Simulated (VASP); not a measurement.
# KI in VASP: how settings move the PBE single point

The PBE single point of KI (database structure), under +1.5 % strain along x alone is repeated with altered inputs. Which of them can be trusted?

Program: VASP 6.6.1. PAW datasets, plane waves. Computed at 0 K without zero-point motion; spin polarisation is off.

### 1 The structure to begin with

The cell comes from an earlier relaxation with r2SCAN in another program, then strained, with the atoms relaxed again.

It is tetragonal, P4/mmm (No. 123); a = 4.291 Å, c = 4.356 Å in the conventional setting, 40.11 Å³ an atom. Around K lie 8 I at 3.74 Å and 4 K at 4.29 Å; around I lie 8 K at 3.74 Å and 4 I at 4.29 Å.

The structure in full:

```xyz
2
Lattice="4.3563 0.0000 0.0000 0.0000 4.2911 0.0000 0.0000 0.0000 4.2911" Properties=species:S:1:pos:R:3 pbc="T T T"
K     0.0000    0.0000    0.0000
I     2.1782    2.1455    2.1455
```

### 2 Reference

Contents of INCAR:

```
ENCUT = 520.000000
SIGMA = 0.020000
EDIFF = 1.00e-07
GGA = PE
PREC = Accurate
IBRION = -1
ISIF = 2
ISMEAR = -1
NBANDS = 15
NELM = 120
NSW = 0
LASPH = .TRUE.
LCHARG = .TRUE.
LELF = .TRUE.
LWAVE = .FALSE.
LREAL = .FALSE.
```

Contents of KPOINTS:

```
KPOINTS created by Atomic Simulation Environment
0
Gamma
6 6 6
0 0 0
```

Contents of POSCAR:

```
K  I
 1.0000000000000000
     4.3563097475000001    0.0000000000000000    0.0000000000000000
     0.0000000000000000    4.2910852517000002    0.0000000000000000
     0.0000000000000000    0.0000000000000000    4.2910852517000002
 K   I
   1   1
Cartesian
  0.0000000000000000  0.0000000000000000  0.0000000000000000
  2.1781548737500005  2.1455426258500006  2.1455426258500006
```

A file KPOINTS_OPT adds named points for the levels; it doesn't enter the self-consistent loop.

Potentials: the recommended PBE PAW datasets, 16 valence electrons.

Started as:

```bash
$ mpirun -np 1 vasp_std
```

The closing lines of the self-consistent loop in OSZICAR:

```text
DAV:  12    -0.542283800306E+01    0.45369E-06   -0.68880E-07  1662   0.631E-03    0.111E-02
DAV:  13    -0.542283784443E+01    0.15863E-06   -0.29367E-07  1508   0.299E-03    0.363E-03
DAV:  14    -0.542283782756E+01    0.16866E-07   -0.11470E-07  1554   0.159E-03
   1 F= -.54228378E+01 E0= -.54228378E+01  d E =-.622216E-13
```

It took 29 s on 1 MPI rank of Intel Xeon Platinum 8488C, shared host; peak memory 0.21 GiB.

It gives: energy (σ→0) -5.4228 eV, pressure 0.29 GPa, gap on the mesh 3.26 eV.

### 3 Altered input 1

Contents of INCAR:

```
ENCUT = 520.000000
SIGMA = 0.020000
EDIFF = 1.00e-07
GGA = PE
PREC = Accurate
IBRION = -1
ISIF = 2
ISMEAR = -1
NBANDS = 15
NSW = 0
LASPH = .TRUE.
LCHARG = .FALSE.
LWAVE = .FALSE.
LREAL = .FALSE.
NELECT = 15.9
NELM = 77
```

KPOINTS is that of step 2.

POSCAR is that of step 2.

Started as:

```bash
$ mpirun -np 1 vasp_std
```

Printed to the terminal (iteration lines stand in OSZICAR):

```text
POSCAR found type information on POSCAR K I
 POSCAR found :  2 types and       2 ions
 LDA part: xc-table for (Slater+PW92), standard interpolation
 POSCAR, INCAR and KPOINTS ok, starting setup
 FFT: planning ... GRIDC
 FFT: planning ... GRID_SOFT
 FFT: planning ... GRID
 WAVECAR not read
 entering main loop
 the old and the new charge density differ
    0.253E+00
```

OSZICAR:

```text
N       E                     dE             d eps       ncg     rms          rms(c)
DAV:   1     0.857867549281E+02    0.85787E+02   -0.61331E+03  1200   0.852E+02
DAV:   2    -0.436600290750E+00   -0.86223E+02   -0.81416E+02  1550   0.213E+02
DAV:   3    -0.531911050634E+01   -0.48825E+01   -0.48497E+01  1805   0.434E+01
DAV:   4    -0.554516538993E+01   -0.22605E+00   -0.22602E+00  1789   0.828E+00
DAV:   5    -0.554754833269E+01   -0.23829E-02   -0.23829E-02  1795   0.868E-01    0.253E+00
DAV:   6    -0.550603515257E+01    0.41513E-01   -0.37485E-02  1585   0.144E+00    0.177E+00
DAV:   7    -0.549316391945E+01    0.12871E-01   -0.79092E-02  1592   0.168E+00    0.494E-01
DAV:   8    -0.549450544521E+01   -0.13415E-02   -0.11970E-02  1355   0.693E-01    0.149E-01
DAV:   9    -0.549459295385E+01   -0.87509E-04   -0.74158E-04  1606   0.202E-01    0.825E-02
DAV:  10    -0.549465884016E+01   -0.65886E-04   -0.14884E-04  1587   0.666E-02    0.354E-02
DAV:  11    -0.549468400963E+01   -0.25169E-04   -0.55239E-05  1452   0.452E-02    0.108E-02
DAV:  12    -0.549468369398E+01    0.31565E-06   -0.14118E-06  1627   0.786E-03    0.103E-02
DAV:  13    -0.549468322745E+01    0.46653E-06   -0.38182E-07  1515   0.428E-03    0.380E-03
DAV:  14    -0.549468300758E+01    0.21987E-06   -0.10764E-07  1321   0.228E-03    0.792E-04
DAV:  15    -0.549468307055E+01   -0.62968E-07   -0.32491E-08  1139   0.116E-03
   1 F= -.54946831E+01 E0= -.54937049E+01  d E =-.195637E-02
```

Parts of OUTCAR:

```text
k-points           NKPTS =     40   k-points in BZ     NKDIM =     40   number of bands    NBANDS=     15

   NELECT =      15.9000    total number of electrons

   dimension x,y,z NGX =    32 NGY =   32 NGZ =   32
   dimension x,y,z NGXF=    64 NGYF=   64 NGZF=   64

  energy-cutoff  :      520.00
  volume of cell :       80.21
      direct lattice vectors                 reciprocal lattice vectors
     4.356309748  0.000000000  0.000000000     0.229552088  0.000000000  0.000000000
     0.000000000  4.291085252  0.000000000     0.000000000  0.233041280  0.000000000
     0.000000000  0.000000000  4.291085252     0.000000000  0.000000000  0.233041280

 k-points in reciprocal lattice and weights: KPOINTS created by Atomic Simulation Env
   0.00000000  0.00000000  0.00000000       0.005
   0.16666667  0.00000000  0.00000000       0.009
   0.33333333  0.00000000  0.00000000       0.009
   0.50000000  0.00000000  0.00000000       0.005
   0.00000000  0.16666667  0.00000000       0.019
   0.16666667  0.16666667  0.00000000       0.037
   0.33333333  0.16666667  0.00000000       0.037
   0.50000000  0.16666667  0.00000000       0.019
[... 32 more k-points ...]

 E-fermi :   0.6318

 k-point     1 :       0.0000    0.0000    0.0000
  band No.  band energies     occupation
      1     -28.5089      2.00000
      2     -11.9650      2.00000
      3     -11.9637      2.00000
      4     -11.9637      2.00000
      5     -10.4327      2.00000
      6       0.3066      2.00000
      7       0.3895      1.99999
      8       0.3895      1.99999
      9       4.1247      0.00000
     10       5.6053      0.00000
     11       5.6611      0.00000
     12       9.1879      0.00000
     13       9.1879      0.00000
     14       9.2871      0.00000
     15      11.1744      0.00000

 k-point     2 :       0.1667    0.0000    0.0000
  band No.  band energies     occupation
      1     -28.5079      2.00000
      2     -12.0065      2.00000
      3     -11.9612      2.00000
      4     -11.9612      2.00000
      5     -10.3623      2.00000
      6      -0.2764      2.00000
      7       0.4048      1.99998
      8       0.4048      1.99998
      9       4.7032      0.00000
     10       5.8535      0.00000
     11       6.2003      0.00000
     12       9.1193      0.00000
     13       9.1193      0.00000
     14       9.3928      0.00000
     15      10.2640      0.00000

 k-point     3 :       0.3333    0.0000    0.0000
  band No.  band energies     occupation
      1     -28.5060      2.00000
      2     -12.0829      2.00000
      3     -11.9563      2.00000
      4     -11.9563      2.00000
      5     -10.2241      2.00000
      6      -1.1229      2.00000
      7       0.4354      1.99989
      8       0.4354      1.99989
      9       5.6556      0.00000
     10       6.4140      0.00000
     11       7.4127      0.00000
     12       8.8162      0.00000
     13       9.1361      0.00000
     14       9.1361      0.00000
     15       9.6426      0.00000

[... the tables of k-points 4 to 40 left out ...]

  Total       -0.5035022     -0.4784559     -0.4784559     -0.0000000      0.0000000      0.0000000
  in kB      -10.0567785     -9.5565127     -9.5565127     -0.0000000      0.0000000      0.0000000
  external PRESSURE =      -9.7232679 kB  Pullay stress =       0.0000000 kB

 POSITION                                       TOTAL-FORCE (eV/Angst)
 -----------------------------------------------------------------------------------
      0.00000      0.00000      0.00000         0.000000      0.000000      0.000000
      2.17815      2.14554      2.14554         0.000000      0.000000      0.000000
 -----------------------------------------------------------------------------------
    total drift:                                0.000000      0.000000     -0.000000

  FREE ENERGIE OF THE ION-ELECTRON SYSTEM (eV)
  ---------------------------------------------------
  free  energy   TOTEN  =        -5.4946830706 eV

  energy  without entropy=       -5.4927267032  energy(sigma->0) =       -5.49370489
```

Wall time 28 s (1 MPI rank of Intel Xeon Platinum 8488C, shared host); peak memory 0.2 GiB.

Changed: NELECT = 15.9, NELM = 77. The run ends normally. Its total energy is on another scale than the reference's; the pressure goes from 0.3 to -1.0 GPa. The pressure of a charged cell depends on the background and is no physical response. The cell is charged, with a uniform background to balance it.

### 4 Altered input 2

Contents of INCAR:

```
ENCUT = 520.000000
EDIFF = 1.00e-07
GGA = PE
PREC = Accurate
IBRION = -1
ISIF = 2
NBANDS = 15
NELM = 120
NSW = 0
LASPH = .TRUE.
LCHARG = .FALSE.
LWAVE = .FALSE.
LREAL = .FALSE.
NELECT = 17
ISMEAR = -5
SIGMA = 0.3
```

Contents of KPOINTS:

```
KPOINTS created by Atomic Simulation Environment
0
Gamma
3 3 3
0 0 0
```

POSCAR is that of step 2.

Started as:

```bash
$ mpirun -np 1 vasp_std
```

Printed to the terminal (iteration lines stand in OSZICAR):

```text
POSCAR found type information on POSCAR K I
 POSCAR found :  2 types and       2 ions
 LDA part: xc-table for (Slater+PW92), standard interpolation
 POSCAR, INCAR and KPOINTS ok, starting setup
 FFT: planning ... GRIDC
 FFT: planning ... GRID_SOFT
 FFT: planning ... GRID
 WAVECAR not read
 entering main loop
 the old and the new charge density differ
    0.111E+01
 -----------------------------------------------------------------------------
|                                                                             |
|           W    W    AA    RRRRR   N    N  II  N    N   GGGG   !!!           |
|           W    W   A  A   R    R  NN   N  II  NN   N  G    G  !!!           |
|           W    W  A    A  R    R  N N  N  II  N N  N  G       !!!           |
|           W WW W  AAAAAA  RRRRR   N  N N  II  N  N N  G  GGG   !            |
|           WW  WW  A    A  R   R   N   NN  II  N   NN  G    G                |
|           W    W  A    A  R    R  N    N  II  N    N   GGGG   !!!           |
|                                                                             |
|     Tetrahedron method does not include variations of the Fermi             |
|     occupations, so forces and stress will be inaccurate. We suggest        |
|     using a different smearing scheme ISMEAR = 1 or 2 for metals in         |
|     relaxations.                                                            |
|                                                                             |
 -----------------------------------------------------------------------------
```

OSZICAR:

```text
N       E                     dE             d eps       ncg     rms          rms(c)
DAV:   1     0.966203143244E+02    0.96620E+02   -0.69095E+03   180   0.951E+02
DAV:   2     0.521490669827E+01   -0.91405E+02   -0.86924E+02   229   0.229E+02
DAV:   3    -0.242131278396E-01   -0.52391E+01   -0.51897E+01   243   0.460E+01
DAV:   4    -0.313305083554E+00   -0.28909E+00   -0.29003E+00   295   0.942E+00
DAV:   5    -0.315510141870E+00   -0.22051E-02   -0.22082E-02   243   0.707E-01    0.111E+01
DAV:   6    -0.383837477549E+00   -0.68327E-01   -0.34466E-01   180   0.279E+00    0.652E+00
DAV:   7    -0.380472941574E+00    0.33645E-02   -0.57705E-02   250   0.140E+00    0.110E+00
DAV:   8    -0.380166830646E+00    0.30611E-03   -0.49044E-03   201   0.522E-01    0.573E-01
DAV:   9    -0.380159173372E+00    0.76573E-05   -0.80093E-04   250   0.180E-01    0.667E-02
DAV:  10    -0.380175836893E+00   -0.16664E-04   -0.29407E-05   231   0.301E-02    0.291E-02
DAV:  11    -0.380199769243E+00   -0.23932E-04   -0.17640E-05   258   0.274E-02    0.180E-02
DAV:  12    -0.380194021831E+00    0.57474E-05   -0.10581E-06   222   0.740E-03    0.642E-03
DAV:  13    -0.380191345537E+00    0.26763E-05   -0.47242E-07   229   0.347E-03    0.588E-03
DAV:  14    -0.380192208816E+00   -0.86328E-06   -0.39676E-08   132   0.136E-03    0.306E-03
DAV:  15    -0.380192436806E+00   -0.22799E-06   -0.96036E-09   118   0.658E-04    0.142E-03
DAV:  16    -0.380192742796E+00   -0.30599E-06   -0.58604E-09   132   0.386E-04    0.169E-04
DAV:  17    -0.380192778027E+00   -0.35231E-07   -0.10512E-09   125   0.192E-04
   1 F= -.38019278E+00 E0= -.38019278E+00  d E =0.000000E+00
```

Parts of OUTCAR:

```text
k-points           NKPTS =      6   k-points in BZ     NKDIM =      6   number of bands    NBANDS=     15

   NELECT =      17.0000    total number of electrons

   dimension x,y,z NGX =    32 NGY =   32 NGZ =   32
   dimension x,y,z NGXF=    64 NGYF=   64 NGZF=   64

  energy-cutoff  :      520.00
  volume of cell :       80.21
      direct lattice vectors                 reciprocal lattice vectors
     4.356309748  0.000000000  0.000000000     0.229552088  0.000000000  0.000000000
     0.000000000  4.291085252  0.000000000     0.000000000  0.233041280  0.000000000
     0.000000000  0.000000000  4.291085252     0.000000000  0.000000000  0.233041280

 k-points in reciprocal lattice and weights: KPOINTS created by Atomic Simulation Env
   0.00000000  0.00000000  0.00000000       0.037
   0.33333333  0.00000000  0.00000000       0.074
   0.00000000  0.33333333  0.00000000       0.148
   0.33333333  0.33333333  0.00000000       0.296
   0.00000000  0.33333333  0.33333333       0.148
   0.33333333  0.33333333  0.33333333       0.296

 E-fermi :   4.9908

 k-point     1 :       0.0000    0.0000    0.0000
  band No.  band energies     occupation
      1     -28.4870      2.00000
      2     -11.9709      2.00000
      3     -11.9564      2.00000
      4     -11.9564      2.00000
      5     -10.7555      2.00000
      6      -0.0284      2.00000
      7       0.0556      2.00000
      8       0.0556      2.00000
      9       3.3099      2.45109
     10       4.8817      0.04171
     11       4.9534      0.00082
     12       8.8945      0.00000
     13       8.8945      0.00000
     14       9.0076      0.00000
     15      10.7876      0.00000

 k-point     2 :       0.3333    0.0000    0.0000
  band No.  band energies     occupation
      1     -28.4838      2.00000
      2     -12.1200      2.00000
      3     -11.9480      2.00000
      4     -11.9480      2.00000
      5     -10.5140      2.00000
      6      -1.5741      2.00000
      7       0.1050      2.00000
      8       0.1050      2.00000
      9       4.8772      1.69146
     10       5.7117     -0.00186
     11       6.7451     -0.00004
     12       8.2195      0.00000
     13       8.7294      0.00000
     14       8.7294      0.00000
     15       9.3931      0.00000

 k-point     3 :       0.0000    0.3333    0.0000
  band No.  band energies     occupation
      1     -28.4832      2.00000
      2     -12.1126      2.00000
      3     -11.9610      2.00000
      4     -11.9470      2.00000
      5     -10.5018      2.00000
      6      -1.5822      2.00000
      7       0.0352      2.00000
      8       0.1231      2.00000
      9       4.8563      1.72610
     10       5.6873     -0.00162
     11       6.8584     -0.00005
     12       8.2606      0.00000
     13       8.6206      0.00000
     14       8.7357      0.00000
     15       9.3122      0.00000

[... the tables of k-points 4 to 6 left out ...]

  Total        8.1694311      8.1244330      8.1244330      0.0000000      0.0000000      0.0000000
  in kB      163.1733977    162.2746217    162.2746217      0.0000000      0.0000000      0.0000000
  external PRESSURE =     162.5742137 kB  Pullay stress =       0.0000000 kB

 POSITION                                       TOTAL-FORCE (eV/Angst)
 -----------------------------------------------------------------------------------
      0.00000      0.00000      0.00000         0.000000      0.000000      0.000000
      2.17815      2.14554      2.14554         0.000000      0.000000      0.000000
 -----------------------------------------------------------------------------------
    total drift:                                0.000000      0.000000     -0.000000

  FREE ENERGIE OF THE ION-ELECTRON SYSTEM (eV)
  ---------------------------------------------------
  free  energy   TOTEN  =        -0.3801927780 eV

  energy  without entropy=       -0.3801927780  energy(sigma->0) =       -0.38019278
```

Run time: 8.5 s. Hardware: 1 MPI rank of Intel Xeon Platinum 8488C, shared host; peak memory 0.17 GiB.

Changed: NELECT = 17, ISMEAR = -5, SIGMA = 0.3, mesh 3×3×3. The run ends normally. Its total energy is on another scale than the reference's; the pressure goes from 0.3 to 16.3 GPa. The pressure of a charged cell depends on the background and is no physical response. The cell is charged, with a uniform background to balance it.

[end of part 1 of 2]
